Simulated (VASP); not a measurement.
# Be3Pd (I4/mmm) in VASP: single point with PBEsol

Aim: the single point of Be3Pd with PBEsol.

Program: VASP 6.6.1. These are calculated values, not measurements. Logs are shortened: lines on timing, memory, paths and dates and some standing lists are left out, and cuts for length are marked.

**1. The cell of the first run**

It takes space group I4/mmm (No. 139, tetragonal). The conventional cell has a = 3.298 Å, b = 3.298 Å, c = 7.133 Å, α = 90.00°, β = 90.00°, γ = 90.00°. Within 3.1 Å of Be (site symmetry -4m2) lie 8 Be at 2.33 to 2.43 Å and 4 Pd at 2.43 Å. Within 3.1 Å of Be (site symmetry 4/mmm) lie 4 Pd at 2.33 Å and 8 Be at 2.43 Å. Within 3.1 Å of Pd (site symmetry 4/mmm) lie 12 Be at 2.33 to 2.43 Å.

**2. Single point, PBEsol**

Contents of INCAR:

```
SYSTEM = Be3Pd
  ALGO = Normal
  EDIFF = 1E-6
  ENCUT = 520
  GGA = PS
  ISIF = 2
  ISMEAR = -1
  LASPH = .TRUE.
  LCHARG = .FALSE.
  LREAL = .FALSE.
  LWAVE = .FALSE.
  NBANDS = 16
  NELM = 80
  PREC = Accurate
  SIGMA = 0.1
```

Contents of KPOINTS:

```
k-points
0
G
  18 18 18
  0 0 0
```

Contents of POSCAR:

```
Be3Pd
1.0
    4.2611718526     -0.0056328647      0.0000001580
    1.7142756267      3.9011378292      0.0000001580
   -2.9877238262     -1.9477525386      2.3318198201
Be Pd
3 1
Direct
    0.7500000000      0.2500000000      0.5000000000
    0.2500000000      0.7500000000      0.5000000000
    0.5000000000      0.5000000000      0.0000000000
    0.0000000000      0.0000000000      0.0000000000
```

Potentials or basis: VASP PAW PBE potentials, release 64 (Be, Pd).

The run is started by

```console
$ cat potpaw_PBE.64/Be/POTCAR potpaw_PBE.64/Pd/POTCAR > POTCAR
$ mpirun -np 1 vasp_std > vasp.out
```

OUTCAR:

```text
SYSTEM = Be3Pd
   EDIFF = 1E-6
   ENCUT = 520
   GGA = PS
   ISIF = 2
   ISMEAR = -1
   LASPH = .TRUE.
   LREAL = .FALSE.
   NELM = 80
   PREC = Accurate

 ion  position               nearest neighbor table
   1  0.750  0.250  0.500-   2 2.33   2 2.33   2 2.33   2 2.33   4 2.43   4 2.43   4 2.43   4 2.43

   2  0.250  0.750  0.500-   1 2.33   1 2.33   1 2.33   1 2.33   4 2.43   4 2.43   4 2.43   4 2.43

   3  0.500  0.500  0.000-   4 2.33   4 2.33   4 2.33   4 2.33
   4  0.000  0.000  0.000-   3 2.33   3 2.33   3 2.33   3 2.33   1 2.43   2 2.43   2 2.43   1 2.43
                             1 2.43   2 2.43   1 2.43   2 2.43

  LATTYP: Found a body centered tetragonal cell.
 ALAT       =     3.2976914381
 C/A-ratio  =     2.1630547397

  Lattice vectors:

 A1 = (   4.2611718526,  -0.0056328647,   0.0000001580)
 A2 = (   1.7142756267,   3.9011378292,   0.0000001580)
 A3 = (  -2.9877238262,  -1.9477525386,   2.3318198201)

Analysis of symmetry for initial positions (statically):
=====================================================================
 Subroutine PRICEL returns:
 Original cell was already a primitive cell.

 Routine SETGRP: Setting up the symmetry group for a
 body centered tetragonal supercell.

 Subroutine GETGRP returns: Found 16 space group operations
 (whereof 16 operations were pure point group operations)
 out of a pool of 16 trial point group operations.

The static configuration has the point symmetry D_4h.

Analysis of symmetry for dynamics (positions and initial velocities):
=====================================================================
 Subroutine PRICEL returns:
 Original cell was already a primitive cell.

 Routine SETGRP: Setting up the symmetry group for a
 body centered tetragonal supercell.

 Subroutine GETGRP returns: Found 16 space group operations
 (whereof 16 operations were pure point group operations)
 out of a pool of 16 trial point group operations.

The dynamic configuration has the point symmetry D_4h.

 Subroutine INISYM returns: Found 16 space group operations
 (whereof 16 operations are pure point group operations),
 and found     1 'primitive' translations

----------------------------------------------------------------------------------------

                                     Primitive cell

  volume of cell :      38.7853

  direct lattice vectors                    reciprocal lattice vectors
     4.261171853 -0.005632865  0.000000158     0.234540979 -0.103064269  0.214424792
     1.714275627  3.901137829  0.000000158     0.000338646  0.256186650  0.214424792
    -2.987723826 -1.947752539  2.331819820    -0.000000016 -0.000000010  0.428849572

  length of vectors
     4.261175576  4.261175576  4.261175576     0.334080389  0.334080389  0.428849572

  position of ions in fractional coordinates (direct lattice)
     0.750000000  0.250000000  0.500000000
     0.250000000  0.750000000  0.500000000
     0.500000000  0.500000000  0.000000000
     0.000000000  0.000000000  0.000000000

  ion indices of the primitive-cell ions
   primitive index   ion index
                 1           1
                 2           2
                 3           3
                 4           4

----------------------------------------------------------------------------------------

 KPOINTS: k-points

Automatic generation of k-mesh.
 Grid dimensions read from file:
 generate k-points for:   18   18   18

 Generating k-lattice:

  Cartesian coordinates                     Fractional coordinates (reciprocal lattice)
     0.013030054 -0.005725793  0.011912488     0.055555556 -0.000000000 -0.000000000
     0.000018814  0.014232592  0.011912488     0.000000000  0.055555556  0.000000000
    -0.000000001 -0.000000001  0.023824976     0.000000000  0.000000000  0.055555556

  Length of vectors
     0.018560022  0.018560022  0.023824976

  Shift w.r.t. Gamma in fractional coordinates (k-lattice)
     0.000000000  0.000000000  0.000000000

 Subroutine IBZKPT returns following result:
 ===========================================

 Found    480 irreducible k-points:

 Following reciprocal coordinates:
            Coordinates               Weight
  0.000000  0.000000  0.000000      1.000000
  0.055556  0.000000  0.000000      8.000000
  0.111111  0.000000  0.000000      8.000000
  0.166667  0.000000 -0.000000      8.000000
  0.222222  0.000000 -0.000000      8.000000
  0.277778  0.000000  0.000000      8.000000
[... 16 lines left out ...]
 -0.277778  0.055556 -0.000000     16.000000
 -0.222222  0.055556 -0.000000     16.000000
 [... further k-points ...]
   k-points           NKPTS =    480   k-points in BZ     NKDIM =    480   number of bands    NBANDS=     16
   number of dos      NEDOS =    301   number of ions     NIONS =      4
   total plane-waves  NPLWV =  32768
   dimension x,y,z NGX =    32 NGY =   32 NGZ =   32
   dimension x,y,z NGXF=    64 NGYF=   64 NGZF=   64
   ions per type =               3   1
   NGX,Y,Z   is equivalent  to a cutoff of  12.48, 12.48, 12.48 a.u.
   NGXF,Y,Z  is equivalent  to a cutoff of  24.97, 24.97, 24.97 a.u.
 SYSTEM =  Be3Pd
   PREC   = accura    normal or accurate (medium, high low for compatibility)
   ISTART =      0    job   : 0-new  1-cont  2-samecut
   ICHARG =      2    charge: 1-file 2-atom 10-const
   ISPIN  =      1    spin polarized calculation?
   LNONCOLLINEAR =      F non collinear calculations
   LSORBIT =      F    spin-orbit coupling
   LASPH  =      T    aspherical Exc in radial PAW
   ENCUT  =  520.0 eV  38.22 Ry    6.18 a.u.   7.92  7.92  7.92*2*pi/ulx,y,z
   NELM   =     80;   NELMIN=  2; NELMDL= -5     # of ELM steps
   EDIFF  = 0.1E-05   stopping-criterion for ELM
   LREAL  =      F    real-space projection
   EDIFFG = 0.1E-04   stopping-criterion for IOM
   NSW    =      0    number of steps for IOM
   IBRION =     -1    ionic relax: 0-MD 1-quasi-New 2-CG
   NFREE  =      0    steps in history (QN), initial steepest desc. (CG)
   ISIF   =      2    stress and relaxation
   ISYM   =      2    0-nonsym 1-usesym 2-fastsym
   POTIM  = 0.5000    time-step for ionic-motion
   TEBEG  =    0.0;   TEEND  =   0.0 temperature during run
   PSTRESS=    0.0 pullay stress
   NELECT =      16.0000    total number of electrons
   NUPDOWN=      -1.0000    fix difference up-down
   EMIN   =  10.00;   EMAX   =-10.00  energy-range for DOS
   EFERMI =   0.00;   METHOD = LEGACY
   ISMEAR =    -1;   SIGMA  =   0.10  broadening in eV -4-tet -1-fermi 0-gaus
   EFERMI_NEDOS =   21; number of points for ismear=-14 and -15
   IALGO  =     38    algorithm
   IMIX   =      4    mixing-type and parameters
     AMIX     =   0.40;   BMIX     =  1.00
     AMIX_MAG =   1.60;   BMIX_MAG =  1.00
  volume/ion in A,a.u.               =       9.70        65.43
  Fermi-wavevector in a.u.,A,eV,Ry     =   1.218687  2.302985 20.207357  1.485199
  Thomas-Fermi vector in A             =   2.353965
   LORBIT       =      0    0 simple, 1 ext, 2 COOP (PROOUT), +10 PAW based schemes
   GGA     = PS    functional components
   LHFCALC =     F    Hartree Fock is set to
   AEXX    =    0.0000 exact exchange contribution
   IVDW    =     0    specifies the selected vdW correction
   LEPSILON=     F    determine dielectric tensor
   LRPA    =     F    only Hartree local field effects (RPA)
 non-spin polarized calculation
  energy-cutoff  :      520.00
  volume of cell :       38.79
 maximum number of plane-waves:      1073
   NGX = 15   NGY = 15   NGZ = 15

 number of electron      16.0000000 magnetization

 Free energy of the ion-electron system (eV)
  ---------------------------------------------------
  ext. energy  EPLUGINS =         0.00000000
  ---------------------------------------------------
  free energy    TOTEN  =       -19.32974027 eV

  energy without entropy =      -19.29927249  energy(sigma->0) =      -19.31450638

 E-fermi :   8.2408     XC(G=0): -11.6270

 val. band max:        8.2370713828   @ k =  -0.3889  -0.3889   0.3889
 cond. band min:       8.2412850973   @ k =   0.2222   0.0556   0.0556
 fundamental gap:      0.0042137145
 Fermi energy:         8.2408412331

 k-point     1 :       0.0000    0.0000    0.0000
  band No.  band energies     occupation
      1      -1.8236      2.00000
      2       2.9542      2.00000
      3       3.3279      2.00000
      4       3.7241      2.00000
      5       3.7241      2.00000
      6       4.7155      2.00000
[... 8 lines left out ...]
     15      16.6373      0.00000
     16      19.8820      0.00000

 k-point     2 :       0.0556    0.0000    0.0000
  band No.  band energies     occupation
      1      -1.7773      2.00000
      2       2.9647      2.00000
      3       3.3267      2.00000
      4       3.6539      2.00000
      5       3.7413      2.00000
      6       4.6688      2.00000
[... 8 lines left out ...]
     15      16.6744      0.00000
     16      19.6416      0.00000

 k-point     3 :       0.1111    0.0000    0.0000
  band No.  band energies     occupation
      1      -1.6394      2.00000
      2       2.9842      2.00000
      3       3.2702      2.00000
      4       3.5455      2.00000
      5       3.7902      2.00000
      6       4.5406      2.00000
[... 8 lines left out ...]
     15      16.7852      0.00000
     16      19.0333      0.00000

 k-point     4 :       0.1667    0.0000   -0.0000
  band No.  band energies     occupation
      1      -1.4129      2.00000
      2       2.9699      2.00000
      3       3.0722      2.00000
      4       3.5932      2.00000
      5       3.8611      2.00000
      6       4.3635      2.00000
[... 8 lines left out ...]
     15      17.5056      0.00000
     16      18.2566      0.00000
[... 324 lines left out ...]
 k-point    22 :      -0.3333    0.0556   -0.0000
  band No.  band energies     occupation
      1      -0.3163      2.00000
      2       2.3214      2.00000
      3       2.8509      2.00000
      4       3.6760      2.00000
      5       4.1025      2.00000
      6       4.1900      2.00000
[... 8 lines left out ...]
     15      17.6770      0.00000
     16      19.9771      0.00000

 k-point    23 :      -0.2778    0.0556   -0.0000
  band No.  band energies     occupation
      1      -0.7490      2.00000
      2       2.5553      2.00000
      3       2.9509      2.00000
      4       3.8184      2.00000
      5       3.9043      2.00000
      6       4.1000      2.00000
[... 8 lines left out ...]
     15      17.2537      0.00000
     16      19.5812      0.00000

 k-point    24 :      -0.2222    0.0556   -0.0000
  band No.  band energies     occupation
      1      -1.1197      2.00000
      2       2.8241      2.00000
      3       3.0090      2.00000
      4       3.7022      2.00000
      5       3.8619      2.00000
      6       4.1397      2.00000
[... 8 lines left out ...]
     15      17.1174      0.00000
     16      18.5951      0.00000

 [... further k-points ...]

------------------------ aborting loop because EDIFF is reached ----------------------------------------

  FORCE on cell =-STRESS in cart. coord.  units (eV):
  Direction    XX          YY          ZZ          XY          YZ          ZX
  --------------------------------------------------------------------------------------
  -------------------------------------------------------------------------------------
  Total        0.0540394      0.0553874      0.0563838     -0.0015284     -0.0000000     -0.0000000
  in kB        2.2323030      2.2879889      2.3291476     -0.0631347     -0.0000000     -0.0000000
  external PRESSURE =       2.2831465 kB  Pullay stress =       0.0000000 kB

 VOLUME and BASIS-vectors are now :
 -----------------------------------------------------------------------------
  energy-cutoff  :      520.00
  volume of cell :       38.79
      direct lattice vectors                 reciprocal lattice vectors
     4.261171853 -0.005632865  0.000000158     0.234540979 -0.103064269  0.214424792
     1.714275627  3.901137829  0.000000158     0.000338646  0.256186650  0.214424792
    -2.987723826 -1.947752539  2.331819820    -0.000000016 -0.000000010  0.428849572

 POSITION                                       TOTAL-FORCE (eV/Angst)
 -----------------------------------------------------------------------------------
      2.13059     -0.00282      1.16591        -0.000000     -0.000000     -0.000000
      0.85714      1.95057      1.16591         0.000000      0.000000     -0.000000
      2.98772      1.94775      0.00000         0.000000     -0.000000      0.000000
      0.00000      0.00000      0.00000         0.000000     -0.000000      0.000000
 -----------------------------------------------------------------------------------
    total drift:                               -0.000000      0.000000     -0.000000

  FREE ENERGIE OF THE ION-ELECTRON SYSTEM (eV)
  ---------------------------------------------------
  free  energy   TOTEN  =       -19.3297402717 eV

  energy  without entropy=      -19.2992724901  energy(sigma->0) =      -19.31450638
```

Run time: 7.9 min. Hardware: 1 thread of AMD EPYC 7R13, shared host; peak memory 0.38 GiB.

Results:

| Quantity | Value |
| --- | --- |
| Free energy | -19.3297 eV |
| Pressure | 0.2 GPa |
| Band gap on the k mesh | zero (bands 8 and 9 overlap by 4.95 eV) |

Levels at points of the mesh, in eV from the Fermi level:
| k point | band 6 | band 7 | band 8 | band 9 | band 10 | band 11 |
| --- | --- | --- | --- | --- | --- | --- |
| (0.00, 0.00, 0.00) | -3.53 | -1.82 | 3.38 | 3.38 | 4.06 | 4.06 |
| (0.50, 0.00, 0.00) | -3.82 | -2.32 | -0.90 | 1.53 | 4.29 | 5.60 |
| (0.50, 0.50, 0.00) | -3.46 | -2.73 | -2.62 | -1.05 | 3.81 | 3.94 |
| (0.50, 0.50, 0.50) | -3.64 | -3.48 | -0.31 | -0.31 | 6.75 | 7.79 |

Caveat: the PAW data sets were made with another functional, which shifts forces and pressure a little.
